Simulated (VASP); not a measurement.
# FeSe2 (Ferroselite): U from linear response, part 2 of 4

Aim: the Hubbard U of FeSe2 (Ferroselite) from the response of a shell to a shift of its potential. The start is a cell from a database of measured crystal structures.

VASP 6.6.1, plane waves and PAW; the level of theory is named at each step.

So far: The starting structure; Ground state.

The database entry behind the starting cell differs from later determinations by our own check (old inner coordinates), so it need not match the best structure at ambient conditions.

### Step 3. Shifted potential, frozen density, alpha -0.2

This step: PBEsol, with a shift of one shell's potential, spin-polarised from an antiferromagnetic start; plane waves and PAW (Fe, Fe, Se) (VASP 6.6.1).

With the density held, the shell's charge shows the bare response.

The input, INCAR:

```
SYSTEM = FeSe2
PREC = Accurate
ENCUT = 350
EDIFF = 1E-06
NELM = 150
ISMEAR = 0
SIGMA = 0.05
LREAL = .FALSE.
ALGO = Normal
GGA = PS
NBANDS = 56
ISPIN = 2
MAGMOM = 3 -3 3 -3 0 0 0 0 0 0 0 0
LASPH = .TRUE.
LMAXMIX = 4
LORBIT = 11
LWAVE = .FALSE.
LCHARG = .FALSE.
KPAR = 2
NCORE = 2
AMIX = 0.2
BMIX = 1E-04
AMIX_MAG = 0.8
BMIX_MAG = 1E-04
LDAU = .TRUE.
LDAUTYPE = 3
LDAUL = 2 -1 -1
LDAUU = -0.2 0 0
LDAUJ = -0.2 0 0
ICHARG = 11
```

The input, POSCAR:

```
FeSe2
1.0
    4.8002000000      0.0000000000      0.0000000000
    0.0000000000     11.5646000000      0.0000000000
    0.0000000000      0.0000000000      3.5834000000
Fe Fe Se
1 3 8
Direct
    0.5000000000      0.2500000000      0.5000000000
    0.5000000000      0.7500000000      0.5000000000
    0.0000000000      0.0000000000      0.0000000000
    0.0000000000      0.5000000000      0.0000000000
    0.2873000000      0.4350500000      0.5000000000
    0.2873000000      0.9350500000      0.5000000000
    0.7127000000      0.0649500000      0.5000000000
    0.7127000000      0.5649500000      0.5000000000
    0.7873000000      0.3149500000      0.0000000000
    0.7873000000      0.8149500000      0.0000000000
    0.2127000000      0.1850500000      0.0000000000
    0.2127000000      0.6850500000      0.0000000000
```

The input, KPOINTS:

```
Automatic mesh
0
Gamma
3 2 4
0 0 0
```

PAW data sets: Fe, Fe and Se (PBE family, release 64).

The WAVECAR or CHGCAR of an earlier step is read.

The run is started by

```console
$ mpirun -np 4 vasp_std
```

Log:

```text
[banner, memory and clock lines left out]
running    4 mpi-ranks, on    1 nodes
 distrk:  each k-point on    2 cores,    2 groups
 distr:  one band on    2 cores,    1 groups

 POSCAR found type information on POSCAR FeFeSe
 POSCAR found :  3 types and      12 ions
 [... a notice as in an earlier step ...]

 LDA part: xc-table for (Slater+PW92), standard interpolation
 found WAVECAR, reading the header
 WARNING: stress and forces are not correct
 POSCAR, INCAR and KPOINTS ok, starting setup
 FFT: planning ... GRIDC
 FFT: planning ... GRID_SOFT
 FFT: planning ... GRID
 reading WAVECAR
 the WAVECAR file was read successfully
 charge density read from file: CHGCAR, FeSe2
magnetization read from file: component  1
 entering main loop
       N       E                     dE             d eps       ncg     rms          rms(c)
DAV:   1    -0.706305450674E+02   -0.70631E+02   -0.19450E-02  4064   0.173E+00
DAV:   2    -0.706309408495E+02   -0.39578E-03   -0.39578E-03  2864   0.322E-01
DAV:   3    -0.706309431582E+02   -0.23087E-05   -0.23096E-05  3136   0.191E-02
DAV:   4    -0.706309432166E+02   -0.58409E-07   -0.58109E-07  1936   0.337E-03
   1 F= -.70630943E+02 E0= -.70630940E+02  d E =-.675739E-05  mag=    -0.0000
```

The job ended after 10 s (4 MPI ranks of Intel Xeon 6975P-C (Granite Rapids), shared host; peak memory 0.82 GiB; 35 s of CPU time).

OUTCAR, selected parts (step 3):

```text
 Found     12 irreducible k-points:

   NELECT =      80.0000    total number of electrons

 E-fermi :   6.1471

 spin component 1
 k-point     1 :       0.0000    0.0000    0.0000
  band No.  band energies     occupation
    ...
     36       5.2021      1.00000
     37       5.2286      1.00000
     38       5.5336      1.00000
     39       5.5935      1.00000
     40       5.6828      1.00000
     41       6.6706      0.00000
     42       6.7043      0.00000
     43       6.8358      0.00000
     44       7.1485      0.00000
     45       8.0930      0.00000
    ...

 k-point     2 :       0.3333    0.0000    0.0000
  band No.  band energies     occupation
    ...
     36       5.2872      1.00000
     37       5.3333      1.00000
     38       5.3443      1.00000
     39       5.4357      1.00000
     40       6.0193      0.99985
     41       6.9012      0.00000
     42       6.9471      0.00000
     43       7.2592      0.00000
     44       7.2781      0.00000
     45       7.7043      0.00000
    ...

 k-point     3 :       0.0000    0.5000    0.0000
  band No.  band energies     occupation
    ...
     36       5.3122      1.00000
     37       5.3745      1.00000
     38       5.4067      1.00000
     39       5.6053      1.00000
     40       5.6787      1.00000
     41       6.6930      0.00000
     42       6.7538      0.00000
     43       6.7974      0.00000
     44       6.8316      0.00000
     45       8.2888      0.00000
    ...

 k-point     4 :       0.3333    0.5000    0.0000
  band No.  band energies     occupation
    ...
     36       5.1535      1.00000
     37       5.1895      1.00000
     38       5.2867      1.00000
     39       5.8280      1.00000
     40       5.8877      1.00000
     41       6.8138      0.00000
     42       6.8589      0.00000
     43       7.7249      0.00000
     44       7.7553      0.00000
     45       7.7730      0.00000
    ...

  Total      -10.3826536    -10.7487122     -9.9534940     -0.1310144      0.0000000      0.0000000
  in kB      -83.6245341    -86.5728629    -80.1679734     -1.0552236      0.0000000      0.0000000
  external PRESSURE =     -83.4551235 kB  Pullay stress =       0.0000000 kB

 POSITION                                       TOTAL-FORCE (eV/Angst)
 -----------------------------------------------------------------------------------
      2.40010      2.89115      1.79170        -0.000038      0.000091      0.000000
      2.40010      8.67345      1.79170         0.000032     -0.000083      0.000000
      0.00000      0.00000      0.00000        -0.027019     -0.056990      0.000000
      0.00000      5.78230      0.00000         0.027013      0.056975      0.000000
      1.37910      5.03118      1.79170        -0.424760     -0.128881      0.000000
      1.37910     10.81348      1.79170        -0.377810     -0.161552      0.000000
      3.42110      0.75112      1.79170         0.424746      0.128838      0.000000
      3.42110      6.53342      1.79170         0.377830      0.161596      0.000000
      3.77920      3.64227      0.00000        -0.334840      0.222235      0.000000
      3.77920      9.42457      0.00000        -0.364826      0.177054      0.000000
      1.02100      2.14003      0.00000         0.334875     -0.222288      0.000000
      1.02100      7.92233      0.00000         0.364798     -0.176997      0.000000
 -----------------------------------------------------------------------------------
    total drift:                               -0.000011     -0.000010      0.000000

  FREE ENERGIE OF THE ION-ELECTRON SYSTEM (eV)
  ---------------------------------------------------
  free  energy   TOTEN  =       -70.6309432166 eV

  energy  without entropy=      -70.6309364592  energy(sigma->0) =      -70.63093984

 total charge
# of ion       s       p       d       tot
------------------------------------------
    1        0.405   0.551   6.272   7.229
    2        0.405   0.551   6.474   7.430
    3        0.405   0.552   6.490   7.447
    4        0.405   0.552   6.490   7.447
    5        1.465   2.267   0.091   3.823
    6        1.465   2.264   0.090   3.820
    7        1.465   2.267   0.091   3.823
    8        1.465   2.264   0.090   3.820
    9        1.466   2.277   0.092   3.834
   10        1.465   2.262   0.090   3.817
   11        1.466   2.277   0.092   3.834
   12        1.465   2.262   0.090   3.817
--------------------------------------------------
tot         13.343  20.346  26.452  60.141

 magnetization (x)
# of ion       s       p       d       tot
------------------------------------------
    1        0.000  -0.000   0.000   0.000
    2       -0.000  -0.000   0.000  -0.000
    3        0.000   0.000   0.000   0.000
    4       -0.000   0.000  -0.000  -0.000
    5        0.000   0.000   0.000   0.000
    6       -0.000  -0.000   0.000  -0.000
    7       -0.000  -0.000  -0.000  -0.000
    8        0.000   0.000   0.000   0.000
    9       -0.000  -0.000  -0.000  -0.000
   10        0.000   0.000   0.000   0.000
   11       -0.000  -0.000  -0.000  -0.000
   12        0.000   0.000   0.000   0.000
--------------------------------------------------
tot         -0.000  -0.000   0.000   0.000

[... 9 parts as in an earlier step ...]

[... 6 further parts left out ...]
```

Numbers from this step:

```
electronic cycles              : 4
free energy (TOTEN)            : -70.6309 eV
Fermi energy                   : 6.147 eV
gap on the k-mesh              : 0.2495 eV
least direct gap on the k-mesh : 0.6210 eV
```

Energy at zero smearing: -70.63094 eV.

### Step 4. Shifted potential, relaxed density, alpha -0.2

With self-consistency the other electrons screen the shift.

Changes to INCAR since step 3:

```diff
@@ -29,2 +29 @@
 LDAUJ = -0.2 0 0
-ICHARG = 11
```

POSCAR is that of step 3.

KPOINTS is that of step 3.

The run is started by

```console
$ mpirun -np 4 vasp_std
```

Log:

```text
[banner, memory and clock lines left out]
running    4 mpi-ranks, on    1 nodes
 distrk:  each k-point on    2 cores,    2 groups
 distr:  one band on    2 cores,    1 groups

 POSCAR found type information on POSCAR FeFeSe
 POSCAR found :  3 types and      12 ions
 [... a notice as in an earlier step ...]

 LDA part: xc-table for (Slater+PW92), standard interpolation
 found WAVECAR, reading the header
 POSCAR, INCAR and KPOINTS ok, starting setup
 FFT: planning ... GRIDC
 FFT: planning ... GRID_SOFT
 FFT: planning ... GRID
 reading WAVECAR
 the WAVECAR file was read successfully
 initial charge from wavefunction
 entering main loop
       N       E                     dE             d eps       ncg     rms          rms(c)
DAV:   1    -0.706310684593E+02   -0.70631E+02   -0.19694E-02  4120   0.176E+00    0.135E+00
DAV:   2    -0.707718426137E+02   -0.14077E+00   -0.18324E-01  4024   0.963E+00    0.426E+00
DAV:   3    -0.706157815063E+02    0.15606E+00   -0.11472E-01  4320   0.799E+00    0.361E-01
DAV:   4    -0.706158697807E+02   -0.88274E-04   -0.11528E-02  3504   0.796E-01    0.198E-01
DAV:   5    -0.706158844029E+02   -0.14622E-04   -0.10058E-03  3840   0.399E-01    0.157E-01
DAV:   6    -0.706158208479E+02    0.63555E-04   -0.14040E-04  3824   0.249E-01    0.109E-01
DAV:   7    -0.706157966150E+02    0.24233E-04   -0.12640E-04  3376   0.199E-01    0.433E-02
DAV:   8    -0.706158128630E+02   -0.16248E-04   -0.55437E-05  3904   0.171E-01    0.537E-02
DAV:   9    -0.706157868680E+02    0.25995E-04   -0.20132E-05  4088   0.121E-01    0.112E-02
DAV:  10    -0.706157864810E+02    0.38699E-06   -0.46539E-06  2824   0.136E-02
   1 F= -.70615786E+02 E0= -.70615782E+02  d E =-.841620E-05  mag=     0.0000
```

Run time: 27 s. Hardware: 4 MPI ranks; peak memory 0.85 GiB.

OUTCAR, selected parts (step 4):

```text
 Found     12 irreducible k-points:

   NELECT =      80.0000    total number of electrons

 E-fermi :   6.1291

 spin component 1
 k-point     1 :       0.0000    0.0000    0.0000
  band No.  band energies     occupation
    ...
     36       5.1418      1.00000
     37       5.1750      1.00000
     38       5.4937      1.00000
     39       5.6002      1.00000
     40       5.6117      1.00000
     41       6.6768      0.00000
     42       6.6829      0.00000
     43       6.7870      0.00000
     44       7.1534      0.00000
     45       8.0999      0.00000
    ...

 k-point     2 :       0.3333    0.0000    0.0000
  band No.  band energies     occupation
    ...
     36       5.2176      1.00000
     37       5.3365      1.00000
     38       5.3449      1.00000
     39       5.3561      1.00000
     40       6.0034      0.99981
     41       6.8993      0.00000
     42       6.9044      0.00000
     43       7.2565      0.00000
     44       7.2638      0.00000
     45       7.6920      0.00000
    ...

 k-point     3 :       0.0000    0.5000    0.0000
  band No.  band energies     occupation
    ...
     36       5.3207      1.00000
     37       5.3208      1.00000
     38       5.3295      1.00000
     39       5.6095      1.00000
     40       5.6210      1.00000
     41       6.7015      0.00000
     42       6.7078      0.00000
     43       6.8008      0.00000
     44       6.8063      0.00000
     45       8.2958      0.00000
    ...

 k-point     4 :       0.3333    0.5000    0.0000
  band No.  band energies     occupation
    ...
     36       5.0995      1.00000
     37       5.1935      1.00000
     38       5.2028      1.00000
     39       5.8312      1.00000
     40       5.8419      1.00000
     41       6.8160      0.00000
     42       6.8215      0.00000
     43       7.7264      0.00000
     44       7.7283      0.00000
     45       7.7797      0.00000
    ...

  Total       -6.3263881     -6.8422604     -6.2579422     -0.0072605      0.0000000      0.0000000
  in kB      -50.9543390    -55.1093061    -50.4030583     -0.0584781      0.0000000      0.0000000
  external PRESSURE =     -52.1555678 kB  Pullay stress =       0.0000000 kB

 POSITION                                       TOTAL-FORCE (eV/Angst)
 -----------------------------------------------------------------------------------
      2.40010      2.89115      1.79170        -0.000042      0.000087      0.000000
      2.40010      8.67345      1.79170         0.000036     -0.000074      0.000000
      0.00000      0.00000      0.00000        -0.000860     -0.002948      0.000000
      0.00000      5.78230      0.00000         0.000852      0.002936      0.000000
      1.37910      5.03118      1.79170        -0.387605     -0.127281      0.000000
      1.37910     10.81348      1.79170        -0.371400     -0.167250      0.000000
      3.42110      0.75112      1.79170         0.387642      0.127137      0.000000
      3.42110      6.53342      1.79170         0.371384      0.167386      0.000000
      3.77920      3.64227      0.00000        -0.334364      0.195283      0.000000
      3.77920      9.42457      0.00000        -0.367758      0.164291      0.000000
      1.02100      2.14003      0.00000         0.334349     -0.195513      0.000000
      1.02100      7.92233      0.00000         0.367766     -0.164054      0.000000
 -----------------------------------------------------------------------------------
    total drift:                                0.000017      0.000069      0.000000

  FREE ENERGIE OF THE ION-ELECTRON SYSTEM (eV)
  ---------------------------------------------------
  free  energy   TOTEN  =       -70.6157864810 eV

  energy  without entropy=      -70.6157780648  energy(sigma->0) =      -70.61578227

 total charge
# of ion       s       p       d       tot
------------------------------------------
    1        0.408   0.555   6.426   7.389
    2        0.405   0.551   6.462   7.418
    3        0.405   0.551   6.463   7.418
    4        0.405   0.551   6.463   7.418
    5        1.465   2.262   0.091   3.817
    6        1.465   2.260   0.090   3.815
    7        1.465   2.262   0.091   3.817
    8        1.465   2.260   0.090   3.815
    9        1.465   2.263   0.091   3.818
   10        1.465   2.260   0.090   3.815
   11        1.465   2.263   0.091   3.818
   12        1.465   2.260   0.090   3.815
--------------------------------------------------
tot         13.340  20.296  26.537  60.173

 magnetization (x)
# of ion       s       p       d       tot
------------------------------------------
    1       -0.000  -0.000  -0.000  -0.000
    2       -0.000   0.000   0.000   0.000
    3        0.000  -0.000  -0.000  -0.000
    4        0.000   0.000   0.000   0.000
    5       -0.000  -0.000  -0.000  -0.000
    6       -0.000   0.000  -0.000   0.000
    7       -0.000   0.000   0.000   0.000
    8        0.000  -0.000  -0.000  -0.000
    9        0.000   0.000   0.000   0.000
   10       -0.000  -0.000  -0.000  -0.000
   11        0.000   0.000   0.000   0.000
   12        0.000  -0.000  -0.000  -0.000
--------------------------------------------------
tot         -0.000   0.000  -0.000   0.000

[... 9 parts as in an earlier step ...]

[... 6 further parts left out ...]
```

Numbers from this step:

| Property | Result |
| --- | --- |
| electronic cycles | 10 |
| free energy (TOTEN) | -70.6158 eV |
| Fermi energy | 6.129 eV |
| gap on the k-mesh | 0.2496 eV |
| least direct gap on the k-mesh | 0.7524 eV |

Force by atom:

| atom | x (eV/Å) | y (eV/Å) | z (eV/Å) | size |
| --- | --- | --- | --- | --- |
| Fe1 | 0.000 | 0.000 | 0.000 | 0.000 |
| Fe2 | 0.000 | 0.000 | 0.000 | 0.000 |
| Fe3 | -0.001 | -0.003 | 0.000 | 0.003 |
| Fe4 | 0.001 | 0.003 | 0.000 | 0.003 |
| Se5 | -0.388 | -0.127 | 0.000 | 0.408 |
| Se6 | -0.371 | -0.167 | 0.000 | 0.407 |
| Se7 | 0.388 | 0.127 | 0.000 | 0.408 |
| Se8 | 0.371 | 0.167 | 0.000 | 0.407 |
| Se9 | -0.334 | 0.195 | 0.000 | 0.387 |
| Se10 | -0.368 | 0.164 | 0.000 | 0.403 |
| Se11 | 0.334 | -0.196 | 0.000 | 0.387 |
| Se12 | 0.368 | -0.164 | 0.000 | 0.403 |

Energy at zero smearing: -70.61578 eV.

The run ends at a pressure of -5.22 GPa, with forces up to 0.41 eV/Å.

### Step 5. Shifted potential, frozen density, alpha -0.1

Changes to INCAR since step 4:

```diff
@@ -27,3 +27,4 @@
 LDAUL = 2 -1 -1
-LDAUU = -0.2 0 0
-LDAUJ = -0.2 0 0
+LDAUU = -0.1 0 0
+LDAUJ = -0.1 0 0
+ICHARG = 11
```

POSCAR is that of step 4.

KPOINTS is that of step 4.

The WAVECAR or CHGCAR of an earlier step is read.

The run is started by

```console
$ mpirun -np 4 vasp_std
```

Log:

```text
[... set-up lines as in an earlier step ...]
 entering main loop
       N       E                     dE             d eps       ncg     rms          rms(c)
DAV:   1    -0.712660976164E+02   -0.71266E+02   -0.48667E-03  4072   0.864E-01
DAV:   2    -0.712661980819E+02   -0.10047E-03   -0.10047E-03  2864   0.163E-01
DAV:   3    -0.712661986648E+02   -0.58288E-06   -0.58284E-06  3088   0.974E-03
   1 F= -.71266199E+02 E0= -.71266195E+02  d E =-.757186E-05  mag=    -0.0000
```

Wall time 10 s (4 MPI ranks); peak memory 0.81 GiB; 34 s of CPU time.

Parts of OUTCAR (step 5):

```text
   NELECT =      80.0000    total number of electrons

 E-fermi :   6.1336

 spin component 1
 k-point     1 :       0.0000    0.0000    0.0000
  band No.  band energies     occupation
    ...
     36       5.1699      1.00000
     37       5.1822      1.00000
     38       5.5041      1.00000
     39       5.5935      1.00000
     40       5.6353      1.00000
     41       6.6706      0.00000
     42       6.6915      0.00000
     43       6.8006      0.00000
     44       7.1485      0.00000
     45       8.0930      0.00000
    ...

 k-point     2 :       0.3333    0.0000    0.0000
  band No.  band energies     occupation
    ...
     36       5.2367      1.00000
     37       5.3321      1.00000
     38       5.3402      1.00000
     39       5.3850      1.00000
     40       6.0068      0.99983
     41       6.8963      0.00000
     42       6.9196      0.00000
     43       7.2558      0.00000
     44       7.2656      0.00000
     45       7.6940      0.00000
    ...

  Total       -8.5061346     -8.9358178     -8.2750451     -0.0633793      0.0000000      0.0000000
  in kB      -68.5105725    -71.9713501    -66.6493187     -0.5104732      0.0000000      0.0000000
  external PRESSURE =     -69.0437471 kB  Pullay stress =       0.0000000 kB

 POSITION                                       TOTAL-FORCE (eV/Angst)
 -----------------------------------------------------------------------------------
      2.40010      2.89115      1.79170        -0.000037      0.000094      0.000000
      2.40010      8.67345      1.79170         0.000032     -0.000083      0.000000
      0.00000      0.00000      0.00000        -0.013377     -0.028197      0.000000
      0.00000      5.78230      0.00000         0.013371      0.028186      0.000000
      1.37910      5.03118      1.79170        -0.395534     -0.146880      0.000000
      1.37910     10.81348      1.79170        -0.372615     -0.162484      0.000000
      3.42110      0.75112      1.79170         0.395517      0.146841      0.000000
      3.42110      6.53342      1.79170         0.372636      0.162525      0.000000
      3.77920      3.64227      0.00000        -0.351588      0.192037      0.000000
      3.77920      9.42457      0.00000        -0.366328      0.170586      0.000000
      1.02100      2.14003      0.00000         0.351627     -0.192095      0.000000
      1.02100      7.92233      0.00000         0.366295     -0.170531      0.000000
 -----------------------------------------------------------------------------------
    total drift:                               -0.000007     -0.000009      0.000000

  FREE ENERGIE OF THE ION-ELECTRON SYSTEM (eV)
  ---------------------------------------------------
  free  energy   TOTEN  =       -71.2661986648 eV

  energy  without entropy=      -71.2661910929  energy(sigma->0) =      -71.26619488

 magnetization (x)
# of ion       s       p       d       tot
------------------------------------------
    1        0.000  -0.000   0.000   0.000
    2       -0.000  -0.000   0.000  -0.000
    3        0.000   0.000   0.000   0.000
    4       -0.000  -0.000  -0.000  -0.000
    5        0.000   0.000  -0.000   0.000
    6       -0.000  -0.000   0.000  -0.000
    7       -0.000  -0.000  -0.000  -0.000
    8        0.000   0.000   0.000   0.000
    9       -0.000  -0.000  -0.000  -0.000
   10        0.000   0.000   0.000   0.000
   11       -0.000  -0.000  -0.000  -0.000
   12        0.000   0.000   0.000   0.000
--------------------------------------------------
tot         -0.000  -0.000   0.000   0.000

[... 10 parts as in an earlier step ...]

[... 8 further parts left out ...]
```

Numbers from this step:

```
electronic cycles              : 3
free energy (TOTEN)            : -71.2662 eV
Fermi energy                   : 6.134 eV
gap on the k-mesh              : 0.2488 eV
least direct gap on the k-mesh : 0.6979 eV
```

Energy at zero smearing: -71.26619 eV.

[end of part 2 of 4]

[Lines on the potential files, build, host, timing and source positions are cut from VASP's logs without a mark.]

[Logs are printed without paths, hosts, clocks, repeated set-up lines and the standing remarks that a program may print on its own settings, such as how far it seeks lower states.]

[Hosts, paths, dates, database ids (printed as entryN), source tags and the programs' standing remarks are cut or masked in the printed files.]

[In band tables of VASP the shares of atoms and orbitals are scaled to a sum of 1 inside the atoms' spheres.]

[Runs that stopped without an error message from VASP are left out.]
